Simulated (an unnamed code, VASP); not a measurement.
# Cross-check of FeBiO3 between VASP and the unnamed code, part 2 of 3

Aim: how closely do two programs agree when they are given the same cell, functional and k mesh?  The cell is taken from a series of runs on this material, whose earlier steps may have relaxed or scaled it; both programs get it as it stands.

VASP 6.6.1 and the unnamed code.

So far: Set-up; the unnamed code: dielectric response, PBEsol, DFT+U.

## Step 3: VASP: dielectric response, PBEsol, DFT+U

Level of this step: PBEsol, DFT+U (Fe d 5.3 eV), spin-polarised from an antiferromagnetic start; plane waves and PAW (Bi_d, Fe, O) (VASP).

The same cell, functional and mesh now go to VASP, with its own data sets and cutoff.

Lines of VASP's logs that name or quote its potential files are left out.

Input file INCAR:

```
SYSTEM = FeBiO3
PREC = Accurate
ENCUT = 520
EDIFF = 1E-08
NELM = 100
ISMEAR = 0
SIGMA = 0.01
LREAL = .FALSE.
ALGO = Normal
GGA = PS
NBANDS = 56
ISPIN = 2
MAGMOM = -0 0 3.85 -3.85 0.04 0.04 0.04 -0.04 -0.04 -0.04
LDAU = .TRUE.
LDAUTYPE = 2
LDAUL = -1 2 -1
LDAUU = 0 5.3 0
LDAUJ = 0 0 0
LDAUPRINT = 1
LASPH = .TRUE.
LMAXMIX = 4
LORBIT = 11
LWAVE = .FALSE.
LCHARG = .FALSE.
KPAR = 4
ISIF = 2
LEPSILON = .TRUE.
```

Input file POSCAR:

```
FeBiO3
1.0
    2.7938000000      1.6130011821      4.6223333333
   -2.7938000000      1.6130011821      4.6223333333
    0.0000000000     -3.2260023641      4.6223333333
Bi Fe O
2 2 6
Direct
    0.5000000000      0.5000000000      0.5000000000
    0.0000000000      0.0000000000      0.0000000000
    0.2788000000      0.2788000000      0.2788000000
    0.7788000000      0.7788000000      0.7788000000
    0.5577000000      0.1027000000      0.9767000000
    0.1027000000      0.9767000000      0.5577000000
    0.9767000000      0.5577000000      0.1027000000
    0.0577000000      0.4767000000      0.6027000000
    0.6027000000      0.0577000000      0.4767000000
    0.4767000000      0.6027000000      0.0577000000
```

Input file KPOINTS:

```
Automatic mesh
0
Gamma
5 5 5
0 0 0
```

Potentials, in the order of the species: Bi_d, Fe and O (PBE family, release 64).

Started as:

```console
mpirun -np 4 vasp_std
```

What it wrote:

```text
[banner, memory and clock lines left out]
running    4 mpi-ranks, on    1 nodes
 distrk:  each k-point on    1 cores,    4 groups
 distr:  one band on    1 cores,    1 groups

 POSCAR found type information on POSCAR BiFeO
 POSCAR found :  3 types and      10 ions
|                                                                             |
|               ----> ADVICE to this user running VASP <----                  |
|                                                                             |
|     You enforced a specific xc type in the INCAR file but a different       |
|     [... a line on the potential file left out ...]
|     I HOPE YOU KNOW WHAT YOU ARE DOING!                                     |
|                                                                             |

 LDA part: xc-table for (Slater+PW92), standard interpolation
 POSCAR, INCAR and KPOINTS ok, starting setup
 FFT: planning ... GRIDC
 FFT: planning ... GRID_SOFT
 FFT: planning ... GRID
 WAVECAR not read
 entering main loop
       N       E                     dE             d eps       ncg     rms          rms(c)
DAV:   1     0.111780830710E+04    0.11178E+04   -0.38153E+04  4256   0.181E+03
DAV:   2     0.133516791875E+03   -0.98429E+03   -0.91450E+03  4288   0.530E+02
DAV:   3    -0.666545949979E+02   -0.20017E+03   -0.18874E+03  4944   0.235E+02
DAV:   4    -0.811173377942E+02   -0.14463E+02   -0.14284E+02  4984   0.670E+01
DAV:   5    -0.816513629325E+02   -0.53403E+00   -0.53356E+00  5928   0.133E+01    0.403E+01
DAV:   6    -0.647713291070E+02    0.16880E+02   -0.76143E+01  6816   0.120E+02    0.527E+01
DAV:   7    -0.663489482515E+02   -0.15776E+01   -0.17531E+01  5120   0.364E+01    0.260E+01
DAV:   8    -0.661917885336E+02    0.15716E+00   -0.23486E+00  6248   0.824E+00    0.186E+01
DAV:   9    -0.661110266312E+02    0.80762E-01   -0.63229E-01  5568   0.117E+01    0.697E+00
DAV:  10    -0.661401622278E+02   -0.29136E-01   -0.11323E-01  4816   0.475E+00    0.166E+00
DAV:  11    -0.661266796717E+02    0.13483E-01   -0.31097E-02  5152   0.214E+00    0.108E+00
DAV:  12    -0.661219995736E+02    0.46801E-02   -0.40609E-02  6392   0.241E+00    0.557E-01
DAV:  13    -0.661231525426E+02   -0.11530E-02   -0.81097E-03  5288   0.492E-01    0.112E-01
DAV:  14    -0.661232110175E+02   -0.58475E-04   -0.12332E-03  5912   0.386E-01    0.503E-02
DAV:  15    -0.661232598960E+02   -0.48878E-04   -0.19271E-04  5984   0.105E-01    0.571E-02
DAV:  16    -0.661232535696E+02    0.63264E-05   -0.23922E-05  6088   0.386E-02    0.143E-02
DAV:  17    -0.661232515465E+02    0.20231E-05   -0.49903E-06  6296   0.231E-02    0.160E-02
DAV:  18    -0.661232513122E+02    0.23423E-06   -0.10889E-06  6608   0.105E-02    0.352E-03
DAV:  19    -0.661232511574E+02    0.15486E-06   -0.33038E-07  4656   0.375E-03    0.364E-03
DAV:  20    -0.661232511267E+02    0.30712E-07   -0.11028E-07  4840   0.424E-03    0.251E-03
DAV:  21    -0.661232510732E+02    0.53421E-07   -0.25082E-08  3816   0.169E-03    0.151E-03
DAV:  22    -0.661232510645E+02    0.87985E-08   -0.95159E-09  2664   0.551E-04
   1 F= -.66123251E+02 E0= -.66123251E+02  d E =-.293187E-68  mag=     0.0000
 Linear response reoptimize wavefunctions to high precision
DAV:   1    -0.661232510624E+02    0.20327E-08   -0.17145E-09  2648   0.399E-04
DAV:   2    -0.661232510624E+02   -0.18190E-11   -0.53326E-10  2608   0.137E-04
 Linear response G [H, r] |phi>, progress :
  Direction:   1
       N       E                     dE             d eps       ncg     rms
RMM:   1    -0.285338713774E+03   -0.28534E+03    0.11444E+03  5962   0.222E+02
RMM:   2    -0.287969325709E+03   -0.26306E+01   -0.14981E+02  7284   0.716E+01
RMM:   3    -0.291865006932E+03   -0.38957E+01   -0.23389E+01  8570   0.221E+01
RMM:   4    -0.291994505789E+03   -0.12950E+00   -0.23283E+00  9077   0.708E+00
RMM:   5    -0.292024036605E+03   -0.29531E-01   -0.30692E-01  9007   0.244E+00
RMM:   6    -0.292032372242E+03   -0.83356E-02   -0.55322E-02  9151   0.956E-01
RMM:   7    -0.292032619905E+03   -0.24766E-03   -0.11576E-02  9161   0.401E-01
RMM:   8    -0.292032555861E+03    0.64044E-04   -0.18081E-03  9338   0.186E-01
RMM:   9    -0.292032690890E+03   -0.13503E-03   -0.61193E-04  9307   0.633E-02
RMM:  10    -0.292032666670E+03    0.24220E-04   -0.62462E-05  9515   0.274E-02
RMM:  11    -0.292032681070E+03   -0.14400E-04   -0.14924E-04  9747   0.126E-02
RMM:  12    -0.292032673019E+03    0.80512E-05   -0.58296E-05  9759   0.658E-03
RMM:  13    -0.292032673508E+03   -0.48942E-06   -0.60846E-05  9671   0.400E-03
RMM:  14    -0.292032671341E+03    0.21676E-05   -0.38678E-05  9393   0.294E-03
RMM:  15    -0.292032671419E+03   -0.78488E-07   -0.39317E-05  8825   0.249E-03
RMM:  16    -0.292032669288E+03    0.21307E-05   -0.17966E-05  8465   0.231E-03
RMM:  17    -0.292032670548E+03   -0.12595E-05   -0.30541E-05  8250   0.224E-03
[...]
RMM:  17    -0.291364372034E+03   -0.23201E-06   -0.13077E-06  7890   0.234E-03
RMM:  18    -0.291364372176E+03   -0.14189E-06   -0.27116E-06  7751   0.233E-03
 Linear response to external field (no local field effect), progress :
  Direction:   1
       N       E                     dE             d eps       ncg     rms          rms(c)
RMM:   1    -0.886932113775E+00   -0.88693E+00    0.12542E+00  5787   0.148E+01
[...]
RMM:   7    -0.214884052380E+01   -0.99245E-05   -0.42599E-05  8959   0.160E-02
RMM:   8    -0.214884118486E+01   -0.66106E-06   -0.42243E-06  9056   0.600E-03
RMM:   9    -0.214884132284E+01   -0.13798E-06   -0.12251E-06  9050   0.268E-03
RMM:  10    -0.214884133007E+01   -0.72240E-08   -0.21381E-07  8764   0.123E-03
RMM:  11    -0.214884133724E+01   -0.71684E-08   -0.83577E-08  8143   0.642E-04
 change of polarisation eV/A/(eV/A) component  3 :     0.161     0.211     4.298
 dielectric tensor                  component  3 :     0.233     0.306     7.222
 Linear response to external field, progress :
  Direction:   1
       N       E                     dE             d eps       ncg     rms          rms(c)
RMM:   1    -0.871177011379E+00   -0.87118E+00    0.12651E+00 19181   0.148E+01
RMM:   2    -0.199267443189E+01   -0.11215E+01    0.21958E+00 19668   0.606E+00    0.303E+00
RMM:   3    -0.238727084560E+01   -0.39460E+00   -0.20673E-01 22360   0.333E+00    0.166E+00
RMM:   4    -0.243766090581E+01   -0.50390E-01   -0.10370E-01 28269   0.131E+00    0.977E-01
RMM:   5    -0.248783880127E+01   -0.50178E-01   -0.19029E-02 28010   0.715E-01    0.460E-01
RMM:   6    -0.250334933556E+01   -0.15511E-01   -0.30826E-03 29085   0.257E-01    0.146E-01
RMM:   7    -0.251035242119E+01   -0.70031E-02   -0.94683E-04 28588   0.102E-01    0.609E-02
RMM:   8    -0.251397215870E+01   -0.36197E-02   -0.67782E-04 27962   0.597E-02    0.286E-02
RMM:   9    -0.251497499722E+01   -0.10028E-02   -0.15385E-04 27218   0.258E-02    0.119E-02
RMM:  10    -0.251518068035E+01   -0.20568E-03   -0.14405E-04 27438   0.117E-02    0.591E-03
RMM:  11    -0.251534295752E+01   -0.16228E-03   -0.48274E-05 26362   0.581E-03    0.177E-03
RMM:  12    -0.251538623077E+01   -0.43273E-04   -0.11893E-05 28631   0.271E-03    0.884E-04
RMM:  13    -0.251540059634E+01   -0.14366E-04   -0.95811E-06 28763   0.127E-03    0.492E-04
RMM:  14    -0.251540191879E+01   -0.13224E-05   -0.56605E-06 27716   0.483E-04    0.161E-04
RMM:  15    -0.251540199093E+01   -0.72137E-07   -0.19203E-06 29598   0.223E-04    0.725E-05
RMM:  16    -0.251540185092E+01    0.14000E-06   -0.10595E-06 24623   0.133E-04    0.411E-05
RMM:  17    -0.251540145357E+01    0.39735E-06   -0.31844E-07 19599   0.942E-05    0.123E-05
RMM:  18    -0.251540125852E+01    0.19505E-06   -0.17488E-07 15597   0.833E-05    0.601E-06
 change of polarisation eV/A/(eV/A) component  1 :     4.664    -0.001    -0.000
 dielectric tensor                  component  1 :     7.753    -0.001    -0.000
 Linear response to external field, progress :
  Direction:   2
       N       E                     dE             d eps       ncg     rms          rms(c)
RMM:   1    -0.880417715258E+00   -0.88042E+00    0.11727E+00 11831   0.148E+01
RMM:   2    -0.199013370681E+01   -0.11097E+01    0.21967E+00 12172   0.608E+00    0.303E+00
RMM:   3    -0.238573512049E+01   -0.39560E+00   -0.20030E-01 13767   0.334E+00    0.166E+00
RMM:   4    -0.243780511518E+01   -0.52070E-01   -0.10726E-01 17464   0.131E+00    0.979E-01
RMM:   5    -0.248770158021E+01   -0.49896E-01   -0.19322E-02 17396   0.715E-01    0.464E-01
RMM:   6    -0.250341374614E+01   -0.15712E-01   -0.36646E-03 18029   0.257E-01    0.145E-01
RMM:   7    -0.251038633717E+01   -0.69726E-02   -0.12017E-03 17597   0.102E-01    0.609E-02
RMM:   8    -0.251400992860E+01   -0.36236E-02   -0.10026E-03 17285   0.599E-02    0.284E-02
RMM:   9    -0.251498429754E+01   -0.97437E-03   -0.19538E-04 16843   0.259E-02    0.118E-02
RMM:  10    -0.251519759750E+01   -0.21330E-03   -0.22177E-04 16994   0.120E-02    0.575E-03
RMM:  11    -0.251535497850E+01   -0.15738E-03   -0.10333E-04 16382   0.578E-03    0.178E-03
RMM:  12    -0.251538755591E+01   -0.32577E-04   -0.16657E-05 17835   0.264E-03    0.883E-04
RMM:  13    -0.251540189902E+01   -0.14343E-04   -0.21355E-05 17605   0.125E-03    0.452E-04
RMM:  14    -0.251540302899E+01   -0.11300E-05   -0.86736E-06 17380   0.479E-04    0.152E-04
RMM:  15    -0.251540302435E+01    0.46428E-08   -0.25428E-06 18316   0.218E-04    0.722E-05
RMM:  16    -0.251540263223E+01    0.39212E-06   -0.10883E-06 15220   0.130E-04    0.338E-05
RMM:  17    -0.251540225917E+01    0.37306E-06   -0.14079E-07 11907   0.926E-05    0.964E-06
 change of polarisation eV/A/(eV/A) component  2 :     0.106     4.664     0.000
 dielectric tensor                  component  2 :     0.154     7.753     0.000
 Linear response to external field, progress :
  Direction:   3
       N       E                     dE             d eps       ncg     rms          rms(c)
RMM:   1    -0.814815526370E+00   -0.81482E+00    0.15292E+00  5935   0.144E+01
RMM:   2    -0.182926820493E+01   -0.10145E+01    0.16958E+00  6204   0.562E+00    0.305E+00
RMM:   3    -0.211274768019E+01   -0.28348E+00   -0.25715E-01  7109   0.323E+00    0.217E+00
RMM:   4    -0.214372493387E+01   -0.30977E-01   -0.92336E-02  7356   0.155E+00    0.216E+00
RMM:   5    -0.216753869652E+01   -0.23814E-01   -0.21928E-02  8096   0.704E-01    0.632E-01
RMM:   6    -0.220332299996E+01   -0.35784E-01   -0.94421E-03  7410   0.484E-01    0.363E-01
RMM:   7    -0.221612349325E+01   -0.12800E-01   -0.24243E-03  8021   0.217E-01    0.129E-01
RMM:   8    -0.221904513541E+01   -0.29216E-02   -0.61989E-04  7692   0.106E-01    0.514E-02
RMM:   9    -0.222085192049E+01   -0.18068E-02   -0.73851E-05  8482   0.443E-02    0.326E-02
RMM:  10    -0.222168716227E+01   -0.83524E-03   -0.15214E-05  8209   0.186E-02    0.808E-03
RMM:  11    -0.222198390752E+01   -0.29675E-03   -0.14245E-05  8477   0.843E-03    0.400E-03
RMM:  12    -0.222204392483E+01   -0.60017E-04   -0.71259E-06  8206   0.447E-03    0.163E-03
RMM:  13    -0.222207239712E+01   -0.28472E-04   -0.69359E-07  8607   0.207E-03    0.752E-04
RMM:  14    -0.222208236590E+01   -0.99688E-05    0.66335E-07  8790   0.885E-04    0.447E-04
RMM:  15    -0.222208553486E+01   -0.31690E-05   -0.13028E-07  8618   0.405E-04    0.146E-04
RMM:  16    -0.222208490765E+01    0.62721E-06   -0.86506E-08  8477   0.210E-04    0.159E-04
RMM:  17    -0.222208479462E+01    0.11303E-06    0.26319E-07  7296   0.128E-04    0.428E-05
RMM:  18    -0.222208391662E+01    0.87800E-06    0.26764E-07  5510   0.999E-05    0.154E-05
RMM:  19    -0.222208386151E+01    0.55114E-07    0.28815E-07  4233   0.909E-05    0.380E-06
 change of polarisation eV/A/(eV/A) component  3 :     0.157     0.195     4.109
 dielectric tensor                  component  3 :     0.228     0.283     6.949
 Born effective charges drift removed
```

Hardware: 4 MPI ranks of Intel Xeon 6975P-C (Granite Rapids), shared host.

(Part 2 of 3 ends here.)

[Lines on the potential files, build, host, timing and source positions are cut from VASP's logs without a mark.]

[Logs are printed without paths, hosts, clocks, repeated set-up lines and the standing remarks that a program may print on its own settings, such as how far it seeks lower states.]

[Hosts, paths, dates, database ids (printed as entryN), source tags and the programs' standing remarks are cut or masked in the printed files.]
